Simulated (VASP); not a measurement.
# MnSb with r2SCAN + rVV10: from relaxation to properties, part 3 of 13

Aim: relax MnSb, then compute properties on the relaxed cell. The start is a cell from a database of measured crystal structures.

VASP 6.6.1, plane waves and PAW; the level of theory is named at each step.

Still holding for the runs below: The k-mesh is coarse for a metal.

So far, moment of the cell, from the last line of the log (μB): step 2 (magnetic start: ferromagnetic) 7.32.

The database entry behind the starting cell differs from later determinations by our own check (a about 0.5 % long), so it need not match the best structure at ambient conditions.

## 4. Magnetic start: antiferromagnetic, q = (0, 0, 1/2)

Level of this step: r2SCAN with rVV10, spin-polarised from an antiferromagnetic start; plane waves and PAW (Mn_pv, Sb) (VASP).

System of this step: MnSb. Symmetry: P6_3/mmc, No. 194, hexagonal system. The conventional cell has a = 4.150 Å, b = 4.150 Å, c = 5.780 Å, α = 90.00°, β = 90.00°, γ = 120.00°. Nearest to Mn lie 6 Sb at 2.80 Å and 2 Mn at 2.89 Å. Nearest to Sb lie 6 Mn at 2.80 Å. Farther neighbours are not listed.

Next, a pattern with opposite moments, which needs a doubled cell; q is given in the reciprocal vectors of the primitive cell.

INCAR

```
SYSTEM = MnSb
PREC = Accurate
ENCUT = 400
EDIFF = 1E-06
NELM = 100
ISMEAR = 0
SIGMA = 0.05
LREAL = .FALSE.
ALGO = Normal
METAGGA = R2SCAN
LUSE_VDW = .TRUE.
IVDW_NL = 2
BPARAM = 11.95
CPARAM = 0.0093
LASPH = .TRUE.
NBANDS = 48
ISPIN = 2
MAGMOM = 4 -4 4 -4 0 0 0 0
LMAXMIX = 4
LORBIT = 11
LWAVE = .FALSE.
LCHARG = .FALSE.
KPAR = 8
ISIF = 2
```

POSCAR

```
MnSb
1.0
    4.1500000000      0.0000000000      0.0000000000
   -2.0750000000      3.5940054257      0.0000000000
    0.0000000000      0.0000000000     11.5600000000
Mn Sb
4 4
Direct
    0.0000000000      0.0000000000      0.0000000000
    0.0000000000      0.0000000000      0.5000000000
    0.0000000000      0.0000000000      0.2500000000
    0.0000000000      0.0000000000      0.7500000000
    0.3333333333      0.6666666667      0.1250000000
    0.3333333333      0.6666666667      0.6250000000
    0.6666666667      0.3333333333      0.3750000000
    0.6666666667      0.3333333333      0.8750000000
```

KPOINTS

```
Automatic mesh
0
Gamma
6 6 2
0 0 0
```

The projector-augmented-wave data sets are Mn_pv and Sb (PBE family, release 64).

Command:

```bash
$ mpirun -np 8 vasp_std
```

Output:

```text
[banner, memory and clock lines left out]
running    8 mpi-ranks, on    1 nodes
 distrk:  each k-point on    1 cores,    8 groups
 distr:  one band on    1 cores,    1 groups

 POSCAR found type information on POSCAR MnSb
 POSCAR found :  2 types and       8 ions
 [... a notice as in an earlier step ...]

 [... a notice as in an earlier step ...]

 [... a notice as in an earlier step ...]

 LDA part: xc-table for (None), standard interpolation
 POSCAR, INCAR and KPOINTS ok, starting setup
 FFT: planning ... GRIDC
 FFT: planning ... GRID_SOFT
 FFT: planning ... GRID
 WAVECAR not read
 entering main loop
       N       E                     dE             d eps       ncg     rms          rms(c)
Total rVV10 correction in eV:      2.0144208    90.6048022
Total rVV10 correction in eV:      2.0144208    90.6048022
Total rVV10 correction in eV:      2.0144208    90.6048022
Total rVV10 correction in eV:      2.0144208    90.6048022
Total rVV10 correction in eV:      2.0144208    90.6048022
Total rVV10 correction in eV:      2.0144208    90.6048022
Total rVV10 correction in eV:      2.0144208    90.6048022
Total rVV10 correction in eV:      2.0144208    90.6048022
DAV:   1     0.545854612350E+03    0.54585E+03   -0.34035E+04  3176   0.130E+03
DAV:   2    -0.122932893103E+03   -0.66879E+03   -0.64284E+03  2904   0.399E+02
DAV:   3    -0.174317475151E+03   -0.51385E+02   -0.49670E+02  3328   0.117E+02
DAV:   4    -0.176016713673E+03   -0.16992E+01   -0.16878E+01  3168   0.200E+01
DAV:   5    -0.176049265129E+03   -0.32551E-01   -0.32545E-01  3216   0.338E+00    0.211E+01
Total rVV10 correction in eV:      1.9369799    90.6048017
Total rVV10 correction in eV:      1.9369799    90.6048017
Total rVV10 correction in eV:      1.9369799    90.6048017
Total rVV10 correction in eV:      1.9369799    90.6048017
Total rVV10 correction in eV:      1.9369799    90.6048017
Total rVV10 correction in eV:      1.9369799    90.6048017
Total rVV10 correction in eV:      1.9369799    90.6048017
Total rVV10 correction in eV:      1.9369799    90.6048017
DAV:   6    -0.164043221359E+03    0.12006E+02   -0.76128E+01  3264   0.712E+01    0.269E+01
Total rVV10 correction in eV:      1.9620010    90.6048019
Total rVV10 correction in eV:      1.9620010    90.6048019
Total rVV10 correction in eV:      1.9620010    90.6048019
Total rVV10 correction in eV:      1.9620010    90.6048019
Total rVV10 correction in eV:      1.9620010    90.6048019
Total rVV10 correction in eV:      1.9620010    90.6048019
Total rVV10 correction in eV:      1.9620010    90.6048019
Total rVV10 correction in eV:      1.9620010    90.6048019
DAV:   7    -0.161036239811E+03    0.30070E+01   -0.16209E+01  3112   0.333E+01    0.907E+00
Total rVV10 correction in eV:      1.9602627    90.6048017
Total rVV10 correction in eV:      1.9602627    90.6048017
Total rVV10 correction in eV:      1.9602627    90.6048017
Total rVV10 correction in eV:      1.9602627    90.6048017
Total rVV10 correction in eV:      1.9602627    90.6048017
Total rVV10 correction in eV:      1.9602627    90.6048017
Total rVV10 correction in eV:      1.9602627    90.6048017
Total rVV10 correction in eV:      1.9602627    90.6048017
DAV:   8    -0.161660739438E+03   -0.62450E+00   -0.19405E+00  3232   0.634E+00    0.547E+00
Total rVV10 correction in eV:      1.9567563    90.6048016
Total rVV10 correction in eV:      1.9567563    90.6048016
Total rVV10 correction in eV:      1.9567563    90.6048016
Total rVV10 correction in eV:      1.9567563    90.6048016
Total rVV10 correction in eV:      1.9567563    90.6048016
Total rVV10 correction in eV:      1.9567563    90.6048016
Total rVV10 correction in eV:      1.9567563    90.6048016
Total rVV10 correction in eV:      1.9567563    90.6048016
DAV:   9    -0.161602764428E+03    0.57975E-01   -0.73185E-01  3288   0.603E+00    0.320E+00
Total rVV10 correction in eV:      1.9579984    90.6048016
Total rVV10 correction in eV:      1.9579984    90.6048016
Total rVV10 correction in eV:      1.9579984    90.6048016
Total rVV10 correction in eV:      1.9579984    90.6048016
Total rVV10 correction in eV:      1.9579984    90.6048016
Total rVV10 correction in eV:      1.9579984    90.6048016
Total rVV10 correction in eV:      1.9579984    90.6048016
Total rVV10 correction in eV:      1.9579984    90.6048016
DAV:  10    -0.161701290272E+03   -0.98526E-01   -0.15498E-01  2944   0.277E+00    0.168E+00
Total rVV10 correction in eV:      1.9583759    90.6048016
Total rVV10 correction in eV:      1.9583759    90.6048016
Total rVV10 correction in eV:      1.9583759    90.6048016
Total rVV10 correction in eV:      1.9583759    90.6048016
Total rVV10 correction in eV:      1.9583759    90.6048016
Total rVV10 correction in eV:      1.9583759    90.6048016
Total rVV10 correction in eV:      1.9583759    90.6048016
Total rVV10 correction in eV:      1.9583759    90.6048016
DAV:  11    -0.161734205923E+03   -0.32916E-01   -0.62159E-02  3288   0.143E+00    0.462E-01
Total rVV10 correction in eV:      1.9586334    90.6048016
Total rVV10 correction in eV:      1.9586334    90.6048016
Total rVV10 correction in eV:      1.9586334    90.6048016
Total rVV10 correction in eV:      1.9586334    90.6048016
Total rVV10 correction in eV:      1.9586334    90.6048016
Total rVV10 correction in eV:      1.9586334    90.6048016
Total rVV10 correction in eV:      1.9586334    90.6048016
Total rVV10 correction in eV:      1.9586334    90.6048016
DAV:  12    -0.161735180390E+03   -0.97447E-03   -0.77546E-03  3464   0.402E-01    0.291E-01
Total rVV10 correction in eV:      1.9589297    90.6048016
Total rVV10 correction in eV:      1.9589297    90.6048016
Total rVV10 correction in eV:      1.9589297    90.6048016
Total rVV10 correction in eV:      1.9589297    90.6048016
Total rVV10 correction in eV:      1.9589297    90.6048016
Total rVV10 correction in eV:      1.9589297    90.6048016
Total rVV10 correction in eV:      1.9589297    90.6048016
Total rVV10 correction in eV:      1.9589297    90.6048016
DAV:  13    -0.161734907079E+03    0.27331E-03   -0.77640E-04  3672   0.133E-01    0.209E-01
Total rVV10 correction in eV:      1.9592883    90.6048016
Total rVV10 correction in eV:      1.9592883    90.6048016
Total rVV10 correction in eV:      1.9592883    90.6048016
Total rVV10 correction in eV:      1.9592883    90.6048016
Total rVV10 correction in eV:      1.9592883    90.6048016
Total rVV10 correction in eV:      1.9592883    90.6048016
Total rVV10 correction in eV:      1.9592883    90.6048016
Total rVV10 correction in eV:      1.9592883    90.6048016
DAV:  14    -0.161735487692E+03   -0.58061E-03   -0.97308E-04  3016   0.161E-01    0.820E-02
Total rVV10 correction in eV:      1.9595416    90.6048016
Total rVV10 correction in eV:      1.9595416    90.6048016
Total rVV10 correction in eV:      1.9595416    90.6048016
Total rVV10 correction in eV:      1.9595416    90.6048016
Total rVV10 correction in eV:      1.9595416    90.6048016
Total rVV10 correction in eV:      1.9595416    90.6048016
Total rVV10 correction in eV:      1.9595416    90.6048016
Total rVV10 correction in eV:      1.9595416    90.6048016
DAV:  15    -0.161735647474E+03   -0.15978E-03   -0.77109E-05  3032   0.448E-02    0.262E-02
Total rVV10 correction in eV:      1.9595143    90.6048016
Total rVV10 correction in eV:      1.9595143    90.6048016
Total rVV10 correction in eV:      1.9595143    90.6048016
Total rVV10 correction in eV:      1.9595143    90.6048016
Total rVV10 correction in eV:      1.9595143    90.6048016
Total rVV10 correction in eV:      1.9595143    90.6048016
Total rVV10 correction in eV:      1.9595143    90.6048016
Total rVV10 correction in eV:      1.9595143    90.6048016
DAV:  16    -0.161735629167E+03    0.18307E-04   -0.91602E-06  2784   0.140E-02    0.107E-02
Total rVV10 correction in eV:      1.9595167    90.6048016
Total rVV10 correction in eV:      1.9595167    90.6048016
Total rVV10 correction in eV:      1.9595167    90.6048016
Total rVV10 correction in eV:      1.9595167    90.6048016
Total rVV10 correction in eV:      1.9595167    90.6048016
Total rVV10 correction in eV:      1.9595167    90.6048016
Total rVV10 correction in eV:      1.9595167    90.6048016
Total rVV10 correction in eV:      1.9595167    90.6048016
DAV:  17    -0.161735617965E+03    0.11202E-04   -0.18251E-06  2384   0.592E-03    0.622E-03
Total rVV10 correction in eV:      1.9595167    90.6048016
Total rVV10 correction in eV:      1.9595167    90.6048016
Total rVV10 correction in eV:      1.9595167    90.6048016
Total rVV10 correction in eV:      1.9595167    90.6048016
Total rVV10 correction in eV:      1.9595167    90.6048016
Total rVV10 correction in eV:      1.9595167    90.6048016
Total rVV10 correction in eV:      1.9595167    90.6048016
Total rVV10 correction in eV:      1.9595167    90.6048016
DAV:  18    -0.161735625878E+03   -0.79132E-05   -0.39584E-07  1504   0.439E-03    0.143E-03
Total rVV10 correction in eV:      1.9595196    90.6048016
Total rVV10 correction in eV:      1.9595196    90.6048016
Total rVV10 correction in eV:      1.9595196    90.6048016
Total rVV10 correction in eV:      1.9595196    90.6048016
Total rVV10 correction in eV:      1.9595196    90.6048016
Total rVV10 correction in eV:      1.9595196    90.6048016
Total rVV10 correction in eV:      1.9595196    90.6048016
Total rVV10 correction in eV:      1.9595196    90.6048016
DAV:  19    -0.161735624277E+03    0.16007E-05   -0.14411E-07  1544   0.192E-03    0.749E-04
Total rVV10 correction in eV:      1.9595204    90.6048016
Total rVV10 correction in eV:      1.9595204    90.6048016
Total rVV10 correction in eV:      1.9595204    90.6048016
Total rVV10 correction in eV:      1.9595204    90.6048016
Total rVV10 correction in eV:      1.9595204    90.6048016
Total rVV10 correction in eV:      1.9595204    90.6048016
Total rVV10 correction in eV:      1.9595204    90.6048016
Total rVV10 correction in eV:      1.9595204    90.6048016
DAV:  20    -0.161735623203E+03    0.10746E-05   -0.24288E-08  1488   0.816E-04    0.282E-04
Total rVV10 correction in eV:      1.9595219    90.6048016
Total rVV10 correction in eV:      1.9595219    90.6048016
Total rVV10 correction in eV:      1.9595219    90.6048016
Total rVV10 correction in eV:      1.9595219    90.6048016
Total rVV10 correction in eV:      1.9595219    90.6048016
Total rVV10 correction in eV:      1.9595219    90.6048016
Total rVV10 correction in eV:      1.9595219    90.6048016
Total rVV10 correction in eV:      1.9595219    90.6048016
DAV:  21    -0.161735622968E+03    0.23437E-06   -0.84505E-09  1496   0.479E-04
Total rVV10 correction in eV:      1.9595224    90.6048016
Total rVV10 correction in eV:      1.9595224    90.6048016
Total rVV10 correction in eV:      1.9595224    90.6048016
Total rVV10 correction in eV:      1.9595224    90.6048016
Total rVV10 correction in eV:      1.9595224    90.6048016
Total rVV10 correction in eV:      1.9595224    90.6048016
Total rVV10 correction in eV:      1.9595224    90.6048016
Total rVV10 correction in eV:      1.9595224    90.6048016
Total rVV10 correction in eV:      1.9595224    90.6048016
Total rVV10 correction in eV:      1.9595224    90.6048016
Total rVV10 correction in eV:      1.9595224    90.6048016
Total rVV10 correction in eV:      1.9595224    90.6048016
Total rVV10 correction in eV:      1.9595224    90.6048016
Total rVV10 correction in eV:      1.9595224    90.6048016
Total rVV10 correction in eV:      1.9595224    90.6048016
Total rVV10 correction in eV:      1.9595224    90.6048016
   1 F= -.16173562E+03 E0= -.16173275E+03  d E =-.574775E-02  mag=     0.0000
```

Elapsed: 7.1 min, on 8 MPI ranks of Intel Xeon Platinum 8175M at 2.50GHz (Skylake/Cascade Lake), shared host; peak memory 4.8 GiB.

Parts of OUTCAR (step 4):

```text
  LATTYP: Found a hexagonal cell.
 ALAT       =     4.1500000000
 C/A-ratio  =     2.7855421687

 Found     14 irreducible k-points:

   k-points           NKPTS =     14   k-points in BZ     NKDIM =     14   number of bands    NBANDS=     48

   dimension x,y,z NGX =    28 NGY =   28 NGZ =   80
   dimension x,y,z NGXF=    56 NGYF=   56 NGZF=  160

   ENCUT  =  400.0 eV  29.40 Ry    5.42 a.u.   6.77  6.77 18.85*2*pi/ulx,y,z

   NELECT =      72.0000    total number of electrons

 E-fermi :   7.8464

 spin component 1
 k-point     1 :       0.0000    0.0000    0.0000
  band No.  band energies     occupation
    ...
     29       5.5979      1.00000
     30       5.9388      1.00000
     31       6.6870      1.00000
     32       7.1434      1.00000
     33       7.1435      1.00000
     34       8.0884      0.00000
     35       8.0884      0.00000
     36       8.4199      0.00000
     37       8.4668      0.00000
     38       8.4669      0.00000
    ...

 k-point     2 :       0.1667    0.0000    0.0000
  band No.  band energies     occupation
    ...
     31       5.8718      1.00000
     32       6.6127      1.00000
     33       7.0599      1.00000
     34       7.0934      1.00000
     35       7.4119      1.00000
     36       7.8979      0.07271
     37       8.3967      0.00000
     38       8.6440      0.00000
     39       8.6729      0.00000
     40       9.1803      0.00000
    ...

 k-point     3 :       0.3333    0.0000    0.0000
  band No.  band energies     occupation
    ...
     32       5.6908      1.00000
     33       6.0052      1.00000
     34       6.5507      1.00000
     35       6.8282      1.00000
     36       7.3706      1.00000
     37       8.1881      0.00000
     38       8.4022      0.00000
     39       8.4369      0.00000
     40       9.1543      0.00000
     41       9.2990      0.00000
    ...

 k-point     4 :       0.5000    0.0000    0.0000
  band No.  band energies     occupation
    ...
     32       5.2374      1.00000
     33       5.4820      1.00000
     34       5.5320      1.00000
     35       6.6873      1.00000
     36       7.1926      1.00000
     37       8.2061      0.00000
     38       8.2199      0.00000
     39       8.4148      0.00000
     40       9.1023      0.00000
     41       9.2168      0.00000
    ...

  Total       -1.8658578     -1.8658578     -1.3972055     -0.0000000      0.0000000      0.0000000
  in kB      -17.3382181    -17.3382181    -12.9833335     -0.0000000      0.0000000      0.0000000
  external PRESSURE =     -15.8865899 kB  Pullay stress =       0.0000000 kB

  energy-cutoff  :      400.00
  volume of cell :      172.42
      direct lattice vectors                 reciprocal lattice vectors
     4.150000000  0.000000000  0.000000000     0.240963855  0.139120547  0.000000000
    -2.075000000  3.594005426  0.000000000     0.000000000  0.278241094  0.000000000
     0.000000000  0.000000000 11.560000000     0.000000000  0.000000000  0.086505190

 POSITION                                       TOTAL-FORCE (eV/Angst)
 -----------------------------------------------------------------------------------
      0.00000      0.00000      0.00000         0.000000     -0.000000     -0.320895
      0.00000      0.00000      5.78000        -0.000000     -0.000000     -0.320895
      0.00000      0.00000      2.89000        -0.000000     -0.000000      0.320895
      0.00000      0.00000      8.67000         0.000000     -0.000000      0.320895
     -0.00000      2.39600      1.44500        -0.000000      0.000000      0.000000
     -0.00000      2.39600      7.22500         0.000000      0.000000      0.000000
      2.07500      1.19800      4.33500         0.000000     -0.000000      0.000000
      2.07500      1.19800     10.11500         0.000000     -0.000000      0.000000
 -----------------------------------------------------------------------------------
    total drift:                                0.000003     -0.000002     -0.000000

  FREE ENERGIE OF THE ION-ELECTRON SYSTEM (eV)
  ---------------------------------------------------
  free  energy   TOTEN  =      -161.7356229684 eV

  energy  without entropy=     -161.7298752222  energy(sigma->0) =     -161.73274910

 total charge
# of ion       s       p       d       tot
------------------------------------------
    1        0.290   6.228   4.967  11.485
    2        0.290   6.228   4.967  11.485
    3        0.290   6.228   4.967  11.485
    4        0.290   6.228   4.967  11.485
    5        1.134   1.285   0.042   2.461
    6        1.134   1.285   0.042   2.461
    7        1.107   1.335   0.039   2.481
    8        1.107   1.335   0.039   2.481
--------------------------------------------------
tot          5.643  30.149  20.030  55.822

 magnetization (x)
# of ion       s       p       d       tot
------------------------------------------
    1        0.049   0.047   3.726   3.822
    2       -0.049  -0.047  -3.726  -3.822
    3        0.049   0.047   3.726   3.822
    4       -0.049  -0.047  -3.726  -3.822
    5        0.021  -0.214   0.004  -0.189
    6       -0.021   0.214  -0.004   0.189
    7        0.000   0.000   0.000   0.000
    8        0.000   0.000   0.000   0.000
--------------------------------------------------
tot          0.000   0.000   0.000   0.000

[... 2 parts as in an earlier step ...]

[... 6 further parts left out ...]
```

This step gave:

```
SCF cycles              : 21
electrons               : 72
bands                   : 48
irreducible k-points    : 14
symmetry operations     : 12
free energy (TOTEN)     : -161.7356 eV
energy at zero smearing : -161.7327 eV
Fermi energy            : 7.846 eV
pressure                : -1.589 GPa
```

Spin moment in the PAW sphere by atom:

```
atom  spin moment in the PAW sphere (μB)
 Mn1                                3.82
 Mn2                               -3.82
 Mn3                                3.82
 Mn4                               -3.82
 Sb5                               -0.19
 Sb6                                0.19
 Sb7                                0.00
 Sb8                                0.00
```

Force by atom:

```
atom  x (eV/Å)  y (eV/Å)  z (eV/Å)   size
 Mn1     0.000     0.000    -0.321  0.321
 Mn2     0.000     0.000    -0.321  0.321
 Mn3     0.000     0.000     0.321  0.321
 Mn4     0.000     0.000     0.321  0.321
 Sb5     0.000     0.000     0.000  0.000
 Sb6     0.000     0.000     0.000  0.000
 Sb7     0.000     0.000     0.000  0.000
 Sb8     0.000     0.000     0.000  0.000
```

The energy lies +34.7 meV an atom from the first pattern. The run ends antiferromagnetic with a largest moment of 3.82 μB, and the mesh shows no gap.

(Part 3 of 13 ends here.)

[Lines on the potential files, build, host, timing and source positions are cut from VASP's logs without a mark.]

[Logs are printed without paths, hosts, clocks, repeated set-up lines and the standing remarks that a program may print on its own settings, such as how far it seeks lower states.]

[Hosts, paths, dates, database ids (printed as entryN), source tags and the programs' standing remarks are cut or masked in the printed files.]

[A measured line is paired with the nearest computed mode of its activity, which favours agreement.]

[In band tables of VASP the shares of atoms and orbitals are scaled to a sum of 1 inside the atoms' spheres.]
